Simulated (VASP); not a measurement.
# ZnSiP$_{2}$ (chalcopyrite): computed properties

Method: PBE GGA, VASP's PBE PAW potentials (set 64) (plane waves; VASP).

For ZnSiP2, the space group is I-42d (122) and the cell is a = b = 5.423 Å, c = 10.513 Å, α = β = γ = 90.00°. The volume per atom comes out as 19.32 Å³/atom, the band gap (over mesh and band path) is 1.34 eV and the smallest direct gap (over mesh and band path) is 1.34 eV. The band-edge character is direct, Γ to Γ. The density comes out as 3.34 g/cm³.

ZnP₂Si is modelled in the tetragonal space group I-42d (No. 122), the chalcopyrite structure, Pearson symbol tI16. Lattice parameters: a = b = 5.4228 Å, c = 10.5132 Å, α = β = γ = 90.00°. Zn on 4a is surrounded by 4 P at 2.383 Å (tetrahedral). Si on 4b is surrounded by 4 P at 2.269 Å (tetrahedral). P on 8d sees 2 Si at 2.269 Å and 2 Zn at 2.383 Å (tetrahedral). (Neighbours: up to the widest gap in distance over summed covalent radii, below 1.35, at either atom; cation-cation and far metal-metal contacts left out.)
(The calculation used a cell of 8 atoms; values per cell refer to that cell.)

Measured: a 5.399 Å at 293 K (computed value off by +0.5 %), c 10.450 Å at 293 K (computed value off by +0.6 %), as given by Aaron D. Martinez et al., Energy & Environmental Science (2015), arXiv:1506.05371. The calculation is for a static lattice, while the measured a, c hold thermal and zero-point effects, which are part of the difference.

The compound is ZnSiP2 in the chalcopyrite structure. It was relaxed first. Symmetry was kept, so distortions that lower it aren't found.
